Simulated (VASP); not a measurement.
A run of VASP 6.6.1:

File INCAR:

```
SYSTEM = Li3Sn
ALGO = Normal
EDIFF = 1E-6
EDIFFG = -0.01
ENCUT = 600
GGA = PS
IBRION = 2
ISIF = 3
ISMEAR = -1
LASPH = .TRUE.
LCHARG = .FALSE.
LREAL = .FALSE.
LWAVE = .FALSE.
NELM = 100
NSW = 80
PREC = Accurate
SIGMA = 0.05
```

Contents of KPOINTS:

```
k-points
0
G
  10 10 10
  0 0 0
```

The input POSCAR:

```
Li3Sn
1.0
    0.0000000000      3.2718721000      3.2718721000
    3.2718721000      0.0000000000      3.2718721000
    3.2718721000      3.2718721000      0.0000000000
Li Sn
3 1
Direct
    0.2500000000      0.2500000000      0.2500000000
    0.7500000000      0.7500000000      0.7500000000
    0.5000000000      0.5000000000      0.5000000000
    0.0000000000      0.0000000000      0.0000000000
```

Potentials or basis: VASP PAW PBE potentials, release 64 (Li_sv, Sn_d).

Run with:

```bash
$ cat potpaw_PBE.64/Li_sv/POTCAR potpaw_PBE.64/Sn_d/POTCAR > POTCAR
$ mpirun -np 1 vasp_std > vasp.out
```

Hardware: 1 thread of Intel(R) Xeon(R) Platinum 8259CL CPU @ 2.50GHz (Skylake/Cascade Lake) (shared host).

Task: How long does it take, and how much memory?

Result: Wall time 2.2 min on 1 thread of Intel(R) Xeon(R) Platinum 8259CL CPU @ 2.50GHz (Skylake/Cascade Lake), with other jobs on the host, peak memory 0.28 GiB. Counts: scf iterations 25, k points 47, ion steps 3.
